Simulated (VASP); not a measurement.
# TlBi2: how cutoff and mesh change the relaxed cell

How far does the relaxed cell of TlBi2 depend on cutoff and k mesh? The starting structure is a computed structure from the Materials Project. The first relaxation on each setting starts from this cell expanded by 3 % in volume.

Calculated with VASP 6.6.1; Kohn-Sham DFT with plane waves and PAW; PBEsol.

### 1. Set-up

It takes space group P6/mmm (No. 191, hexagonal). Conventional cell: a = 5.709 Å, b = 5.709 Å, c = 3.394 Å, α = 90.00°, β = 90.00°, γ = 120.00°. Nearest to Bi lie 5 Bi at 3.30 to 3.39 Å and 6 Tl at 3.71 Å. Nearest to Tl lie 2 Tl at 3.39 Å and 12 Bi at 3.71 Å. Farther neighbours are not listed.

As a file:

```
Bi Tl
1.0
     5.70866    0.00000    0.00000
    -2.85433    4.94385    0.00000
     0.00000    0.00000    3.39376
Bi Tl
2 1
Cartesian
  0.0000 3.2959 1.6969
  2.8543 1.6479 1.6969
  0.0000 0.0000 0.0000
```

### 2. Reference relaxation

This run starts from the cell of an earlier relaxation, which isn't shown; the restart sets up the plane waves anew.

File INCAR:

```
SYSTEM = TlBi2
PREC = Accurate
ENCUT = 450
EDIFF = 1E-06
NELM = 100
ISMEAR = 1
SIGMA = 0.15
LREAL = .FALSE.
ALGO = Normal
GGA = PS
NBANDS = 27
LORBIT = 11
LWAVE = .FALSE.
LCHARG = .FALSE.
KPAR = 2
IBRION = 2
NSW = 50
ISIF = 3
EDIFFG = -0.004
```

File POSCAR:

```
TlBi2
1.0
    5.5999485009      0.0000000000      0.0000000000
   -2.7999742505      4.8496976617      0.0000000000
    0.0000000000      0.0000000000      3.3709966299
Bi Tl
2 1
Direct
    0.3333333333      0.6666666667      0.5000000000
    0.6666666667      0.3333333333      0.5000000000
    0.0000000000      0.0000000000      0.0000000000
```

File KPOINTS:

```
Automatic mesh
0
Gamma
8 8 10
0 0 0
```

The projector-augmented-wave data sets are Bi_d and Tl_d (PBE family, release 64).

On the command line:

```
> mpirun -np 2 vasp_std
```

What it wrote:

```text
[banner, memory and clock lines left out]
running    2 mpi-ranks, on    1 nodes
 distrk:  each k-point on    1 cores,    2 groups
 distr:  one band on    1 cores,    1 groups

 POSCAR found type information on POSCAR BiTl
 POSCAR found :  2 types and       3 ions
|                                                                             |
|               ----> ADVICE to this user running VASP <----                  |
|                                                                             |
|     You enforced a specific xc type in the INCAR file but a different       |
|     [... a line on the potential file left out ...]
|     I HOPE YOU KNOW WHAT YOU ARE DOING!                                     |
|                                                                             |

 LDA part: xc-table for (Slater+PW92), standard interpolation
 POSCAR, INCAR and KPOINTS ok, starting setup
 FFT: planning ... GRIDC
 FFT: planning ... GRID_SOFT
 FFT: planning ... GRID
 WAVECAR not read
 entering main loop
       N       E                     dE             d eps       ncg     rms          rms(c)
DAV:   1     0.404196584357E+03    0.40420E+03   -0.20938E+04  3240   0.166E+03
DAV:   2     0.229802642058E+02   -0.38122E+03   -0.37486E+03  3276   0.456E+02
DAV:   3    -0.101665694257E+02   -0.33147E+02   -0.32632E+02  3852   0.150E+02
DAV:   4    -0.113171758636E+02   -0.11506E+01   -0.11469E+01  3710   0.287E+01
DAV:   5    -0.113671187159E+02   -0.49943E-01   -0.49939E-01  4304   0.572E+00    0.234E+00
DAV:   6    -0.113295045387E+02    0.37614E-01   -0.89241E-02  3657   0.265E+00    0.163E+00
DAV:   7    -0.113222025427E+02    0.73020E-02   -0.36698E-02  3599   0.177E+00    0.584E-01
DAV:   8    -0.113217422580E+02    0.46028E-03   -0.33886E-03  3531   0.456E-01    0.421E-02
DAV:   9    -0.113217478818E+02   -0.56238E-05   -0.19933E-04  4111   0.948E-02    0.175E-02
DAV:  10    -0.113217493215E+02   -0.14397E-05   -0.28994E-05  3875   0.577E-02    0.449E-03
DAV:  11    -0.113217486860E+02    0.63545E-06   -0.17662E-06  1979   0.139E-02
   1 F= -.11321749E+02 E0= -.11321418E+02  d E =-.113217E+02
 curvature:   0.00 expect dE= 0.000E+00 dE for cont linesearch  0.000E+00
 trial: gam= 0.00000 g(F)=  0.454E-46 g(S)=  0.119E-04 ort = 0.000E+00 (trialstep = 0.100E+01)
 search vector abs. value=  0.119E-04
 bond charge predicted
       N       E                     dE             d eps       ncg     rms          rms(c)
DAV:   1    -0.113220533208E+02   -0.30400E-03   -0.76978E-03  3519   0.106E+00    0.911E-02
DAV:   2    -0.113218048193E+02    0.24850E-03   -0.51000E-04  3467   0.266E-01    0.350E-02
DAV:   3    -0.113217612370E+02    0.43582E-04   -0.18108E-04  3598   0.154E-01    0.144E-02
DAV:   4    -0.113217594464E+02    0.17906E-05   -0.10281E-05  2949   0.193E-02    0.212E-03
DAV:   5    -0.113217593158E+02    0.13057E-06   -0.27873E-06  2305   0.175E-02
   2 F= -.11321759E+02 E0= -.11321426E+02  d E =-.106298E-04
 trial-energy change:   -0.000011  1 .order   -0.000007   -0.000012   -0.000002
 step:   1.1454(harm=  1.1454)  dis= 0.00000  next Energy=   -11.321756 (dE=-0.684E-05)
 reached required accuracy - stopping structural energy minimisation
```

It took 24 s on 2 MPI ranks of Intel Xeon 6975P-C (Granite Rapids), shared host; peak memory 0.5 GiB.

The logs omit lines about the potential files and the build; timing stands in the text.

From OUTCAR (step 2):

```text
ion  position               nearest neighbor table
   1  0.333  0.667  0.500-   2 3.23   2 3.23   2 3.23   3 3.65   3 3.65   3 3.65   3 3.65   3 3.65
                             3 3.65
   2  0.667  0.333  0.500-   1 3.23   1 3.23   1 3.23   3 3.65   3 3.65   3 3.65   3 3.65   3 3.65
                             3 3.65
   3  0.000  0.000  0.000-   1 3.65   2 3.65   1 3.65   2 3.65   2 3.65   2 3.65   1 3.65   1 3.65
                             2 3.65   2 3.65   1 3.65   1 3.65

  LATTYP: Found a hexagonal cell.
 ALAT       =     5.5999485009
 C/A-ratio  =     0.6019692198

 Subroutine GETGRP returns: Found 24 space group operations
 (whereof 24 operations were pure point group operations)

The static configuration has the point symmetry D_6h.

 Found     60 irreducible k-points:

   k-points           NKPTS =     60   k-points in BZ     NKDIM =     60   number of bands    NBANDS=     27

   dimension x,y,z NGX =    40 NGY =   40 NGZ =   24
   dimension x,y,z NGXF=    80 NGYF=   80 NGZF=   48

   ENCUT  =  450.0 eV  33.07 Ry    5.75 a.u.   9.69  9.69  5.83*2*pi/ulx,y,z

   NELECT =      43.0000    total number of electrons

 k-points in reciprocal lattice and weights: Automatic mesh
   0.00000000  0.00000000  0.00000000       0.002
   0.12500000  0.00000000  0.00000000       0.009
   0.25000000  0.00000000  0.00000000       0.009
   0.37500000  0.00000000  0.00000000       0.009
   0.50000000  0.00000000  0.00000000       0.005
   0.12500000  0.12500000  0.00000000       0.009
   0.25000000  0.12500000  0.00000000       0.019
   0.37500000  0.12500000  0.00000000       0.019
   0.25000000  0.25000000  0.00000000       0.009
[...]
0.25000000  0.25000000  0.50000000       0.009
   0.37500000  0.25000000  0.50000000       0.009

 average (electrostatic) potential at core
       1-103.4695       2-103.4695       3 -82.1201

 E-fermi :   7.2730

 k-point     1 :       0.0000    0.0000    0.0000
  band No.  band energies     occupation
    ...
     18       1.2597      2.00000
     19       4.0080      2.00000
     20       4.0080      2.00000
     21       5.3013      2.00000
     22       5.3013      2.00000
     23       9.3793     -0.00000
     24      12.8306      0.00000
     25      13.7490      0.00000
     26      14.2376      0.00000
     27      14.2376      0.00000

 k-point     2 :       0.1250    0.0000    0.0000
  band No.  band energies     occupation
    ...
     18       1.0309      2.00000
     19       3.6211      2.00000
     20       3.9569      2.00000
     21       5.8796      2.00000
     22       6.1527      2.00000
     23       9.4848     -0.00000
     24      12.6595      0.00000
     25      13.0876      0.00000
     26      13.8467      0.00000
     27      13.8817      0.00000

 k-point     3 :       0.2500    0.0000    0.0000
  band No.  band energies     occupation
    ...
     17      -3.0030      2.00000
     18       0.5233      2.00000
     19       3.0969      2.00000
     20       4.4883      2.00000
     21       6.9752      2.01676
     22       7.7469     -0.00007
     23       9.7871     -0.00000
     24      11.1409      0.00000
     25      12.2278      0.00000
     26      12.8243      0.00000
    ...

  Total        0.0015731      0.0015731      0.0030588     -0.0000000      0.0000000     -0.0000000
  in kB        0.0275098      0.0275098      0.0534899     -0.0000000      0.0000000     -0.0000000
  external PRESSURE =       0.0361698 kB  Pullay stress =       0.0000000 kB

  energy-cutoff  :      450.00
  volume of cell :       91.62
      direct lattice vectors                 reciprocal lattice vectors
     5.601449054 -0.000000000  0.000000000     0.178525233  0.103071592  0.000000000
    -2.800724527  4.850997179  0.000000000     0.000000000  0.206143183  0.000000000
    -0.000000000  0.000000000  3.371738008     0.000000000  0.000000000  0.296582949

 POSITION                                       TOTAL-FORCE (eV/Angst)
 -----------------------------------------------------------------------------------
     -0.00000      3.23400      1.68587         0.000000      0.000000      0.000000
      2.80072      1.61700      1.68587        -0.000000      0.000000      0.000000
     -0.00000     -0.00000      3.37174        -0.000000      0.000000      0.000000
 -----------------------------------------------------------------------------------
    total drift:                               -0.000000      0.000000      0.000000

  FREE ENERGIE OF THE ION-ELECTRON SYSTEM (eV)
  ---------------------------------------------------
  free  energy   TOTEN  =       -11.3217593158 eV

  energy  without entropy=      -11.3207606604  energy(sigma->0) =      -11.32142643

 reached required accuracy - stopping structural energy minimisation

 total charge
# of ion       s       p       d       tot
------------------------------------------
    1        1.539   1.310   9.916  12.765
    2        1.539   1.310   9.916  12.765
    3        1.212   0.331   9.644  11.187
--------------------------------------------------
tot          4.290   2.951  29.476  36.717

[... 3 further parts left out ...]
```

This run has no spin polarisation. Its electron count is odd, so without a moment it is a metal by construction. The PAW data sets were made with PBE, which is usual practice but a small mismatch for other functionals. The run keeps the 24 symmetry operations of its start, so it cannot find a distortion of lower symmetry.

The reference relaxation ends at 30.540 Å³ an atom.

### 3. Relaxation with a cutoff of 240 eV

Against step 2 the input has ENCUT = 240. This run starts from the cell of an earlier relaxation, which isn't shown; the restart sets up the plane waves anew.

Edit INCAR of step 2 so:

```diff
@@ -2,3 +2,3 @@
 PREC = Accurate
-ENCUT = 450
+ENCUT = 240
 EDIFF = 1E-06
```

File POSCAR:

```
TlBi2
1.0
    5.5948933147      0.0000000000      0.0000000000
   -2.7974466573      4.8453197420      0.0000000000
    0.0000000000      0.0000000000      3.3640672526
Bi Tl
2 1
Direct
    0.3333333333      0.6666666667      0.5000000000
    0.6666666667      0.3333333333      0.5000000000
    0.0000000000      0.0000000000      0.0000000000
```

KPOINTS is that of step 2.

On the command line:

```
> mpirun -np 2 vasp_std
```

What it wrote:

```text
[banner, memory and clock lines left out]
running    2 mpi-ranks, on    1 nodes
[...]
[... a notice as in an earlier step ...]

 LDA part: xc-table for (Slater+PW92), standard interpolation
 POSCAR, INCAR and KPOINTS ok, starting setup
[...]
entering main loop
       N       E                     dE             d eps       ncg     rms          rms(c)
DAV:   1     0.303566347173E+03    0.30357E+03   -0.15440E+04  3395   0.105E+03
DAV:   2     0.921438475392E+01   -0.29435E+03   -0.28997E+03  3426   0.345E+02
DAV:   3    -0.108847433319E+02   -0.20099E+02   -0.19877E+02  3744   0.105E+02
DAV:   4    -0.113561924276E+02   -0.47145E+00   -0.47079E+00  3960   0.165E+01
[...]
DAV:   9    -0.113225436828E+02   -0.68464E-05   -0.14097E-04  3554   0.752E-02    0.149E-02
DAV:  10    -0.113225453485E+02   -0.16657E-05   -0.22033E-05  3734   0.463E-02    0.459E-03
DAV:  11    -0.113225448226E+02    0.52590E-06   -0.20855E-06  2527   0.122E-02
   1 F= -.11322545E+02 E0= -.11322260E+02  d E =-.113225E+02
[... from here on, the cycles between the ionic steps are left out ...]
   2 F= -.11322625E+02 E0= -.11322432E+02  d E =-.799554E-04
   3 F= -.11327308E+02 E0= -.11327070E+02  d E =-.476320E-02
   4 F= -.11327307E+02 E0= -.11327068E+02  d E =-.476188E-02
[...]
reached required accuracy - stopping structural energy minimisation
```

Wall time 19 s (2 MPI ranks); peak memory 0.31 GiB; 38 s of CPU time.

From OUTCAR (step 3):

```text
  Total       -0.0019612     -0.0019612     -0.0050153     -0.0000000      0.0000000      0.0000000
  in kB       -0.0349979     -0.0349979     -0.0894969     -0.0000000      0.0000000      0.0000000
  external PRESSURE =      -0.0531642 kB  Pullay stress =       0.0000000 kB

 POSITION                                       TOTAL-FORCE (eV/Angst)
 -----------------------------------------------------------------------------------
     -0.00000      3.21284      1.67394         0.000000      0.000000     -0.000000
      2.78240      1.60642      1.67394         0.000000     -0.000000      0.000000
      0.00000     -0.00000      0.00000        -0.000000      0.000000      0.000000
 -----------------------------------------------------------------------------------
    total drift:                               -0.000000      0.000000     -0.000000

  FREE ENERGIE OF THE ION-ELECTRON SYSTEM (eV)
  ---------------------------------------------------
  free  energy   TOTEN  =       -11.3273066984 eV

  energy  without entropy=      -11.3265918197  energy(sigma->0) =      -11.32706841

[... 2 parts as in an earlier step ...]

[... 2 further parts left out ...]
[key lines of the parts left out:]
E-fermi :   7.5131
```

With a cutoff of 240 eV the cell ends at 29.928 Å³ an atom, -2.00 % from the reference, and since the restart alone still moved it by -1.5 % it may not have settled.

### 4. Relaxation with a 4×4×6 mesh

Against step 2 the input has a 4×4×6 mesh. This run starts from the cell of an earlier relaxation, which isn't shown; the restart sets up the plane waves anew.

Edit INCAR of step 3 so:

```diff
@@ -2,3 +2,3 @@
 PREC = Accurate
-ENCUT = 240
+ENCUT = 450
 EDIFF = 1E-06
```

File POSCAR:

```
TlBi2
1.0
    5.6155478196      0.0000000000      0.0000000000
   -2.8077739098      4.8632070680      0.0000000000
    0.0000000000      0.0000000000      3.3836288965
Bi Tl
2 1
Direct
    0.3333333333      0.6666666667      0.5000000000
    0.6666666667      0.3333333333      0.5000000000
    0.0000000000      0.0000000000      0.0000000000
```

File KPOINTS:

```
Automatic mesh
0
Gamma
4 4 6
0 0 0
```

On the command line:

```
> mpirun -np 2 vasp_std
```

What it wrote:

```text
[... set-up lines as in an earlier step ...]
 entering main loop
       N       E                     dE             d eps       ncg     rms          rms(c)
DAV:   1     0.404942219936E+03    0.40494E+03   -0.20920E+04   864   0.166E+03
DAV:   2     0.241416797790E+02   -0.38080E+03   -0.37437E+03   867   0.457E+02
DAV:   3    -0.984862819786E+01   -0.33990E+02   -0.33389E+02  1005   0.151E+02
DAV:   4    -0.111343732280E+02   -0.12857E+01   -0.12795E+01  1009   0.292E+01
[...]
DAV:   9    -0.111314210117E+02    0.78383E-05   -0.39689E-04   981   0.132E-01    0.257E-02
DAV:  10    -0.111314183172E+02    0.26944E-05   -0.45663E-05   951   0.701E-02    0.570E-03
DAV:  11    -0.111314186104E+02   -0.29311E-06   -0.79668E-06   799   0.167E-02
   1 F= -.11131419E+02 E0= -.11132477E+02  d E =-.111314E+02
[...]
reached required accuracy - stopping structural energy minimisation
```

Wall time 5.4 s (2 MPI ranks); peak memory 0.37 GiB.

From OUTCAR (step 4):

```text
  Total        0.0088138      0.0088138      0.0054318      0.0000000      0.0000000      0.0000000
  in kB        0.1528180      0.1528180      0.0941792      0.0000000      0.0000000      0.0000000
  external PRESSURE =       0.1332717 kB  Pullay stress =       0.0000000 kB

 POSITION                                       TOTAL-FORCE (eV/Angst)
 -----------------------------------------------------------------------------------
     -0.00000      3.24214      1.69181         0.000000      0.000000      0.000000
      2.80777      1.62107      1.69181        -0.000000     -0.000000     -0.000000
      0.00000      0.00000      0.00000        -0.000000      0.000000      0.000000
 -----------------------------------------------------------------------------------
    total drift:                               -0.000000      0.000000      0.000000

  FREE ENERGIE OF THE ION-ELECTRON SYSTEM (eV)
  ---------------------------------------------------
  free  energy   TOTEN  =       -11.1314186104 eV

  energy  without entropy=      -11.1345946621  energy(sigma->0) =      -11.13247729

[... 1 part as in an earlier step ...]

[... 3 further parts left out ...]
[key lines of the parts left out:]
E-fermi :   7.2049
```

With a 4×4×6 mesh the cell ends at 30.802 Å³ an atom, +0.86 % from the reference.

### 5. Relaxation with a cutoff of 600 eV

Against step 2 the input has ENCUT = 600. This run starts from the cell of an earlier relaxation, which isn't shown; the restart sets up the plane waves anew.

Edit INCAR of step 4 so:

```diff
@@ -2,3 +2,3 @@
 PREC = Accurate
-ENCUT = 450
+ENCUT = 600
 EDIFF = 1E-06
```

File POSCAR:

```
TlBi2
1.0
    5.6011385677      0.0000000000      0.0000000000
   -2.8005692839      4.8507282898      0.0000000000
    0.0000000000      0.0000000000      3.3714001375
Bi Tl
2 1
Direct
    0.3333333333      0.6666666667      0.5000000000
    0.6666666667      0.3333333333      0.5000000000
    0.0000000000      0.0000000000      0.0000000000
```

File KPOINTS:

```
Automatic mesh
0
Gamma
8 8 10
0 0 0
```

On the command line:

```
> mpirun -np 2 vasp_std
```

What it wrote:

```text
[... set-up lines as in an earlier step ...]
 entering main loop
       N       E                     dE             d eps       ncg     rms          rms(c)
DAV:   1     0.441910184224E+03    0.44191E+03   -0.24335E+04  3240   0.201E+03
DAV:   2     0.274836739234E+02   -0.41443E+03   -0.40807E+03  3240   0.511E+02
DAV:   3    -0.993481196203E+01   -0.37418E+02   -0.36678E+02  3833   0.163E+02
DAV:   4    -0.113075230102E+02   -0.13727E+01   -0.13644E+01  3700   0.304E+01
[...]
DAV:   9    -0.113219871148E+02   -0.54566E-05   -0.20572E-04  4110   0.968E-02    0.174E-02
DAV:  10    -0.113219887382E+02   -0.16234E-05   -0.29370E-05  3864   0.588E-02    0.460E-03
DAV:  11    -0.113219880614E+02    0.67675E-06   -0.19854E-06  2082   0.147E-02
   1 F= -.11321988E+02 E0= -.11321657E+02  d E =-.113220E+02
[...]
2 F= -.11321984E+02 E0= -.11321655E+02  d E =0.394405E-05
[...]
3 F= -.11321988E+02 E0= -.11321657E+02  d E =0.408649E-06
[...]
4 F= -.11321988E+02 E0= -.11321657E+02  d E =0.112389E-06
[...]
reached required accuracy - stopping structural energy minimisation
```

The job ended after 58 s (2 MPI ranks; peak memory 0.7 GiB).

(Part 1 of 2 ends here.)

[Lines on the potential files, build, host, timing and source positions are cut from VASP's logs without a mark.]

[Logs are printed without paths, hosts, clocks, repeated set-up lines and the standing remarks that a program may print on its own settings, such as how far it seeks lower states.]

[Hosts, paths, dates, database ids (printed as entryN), source tags and the programs' standing remarks are cut or masked in the printed files.]
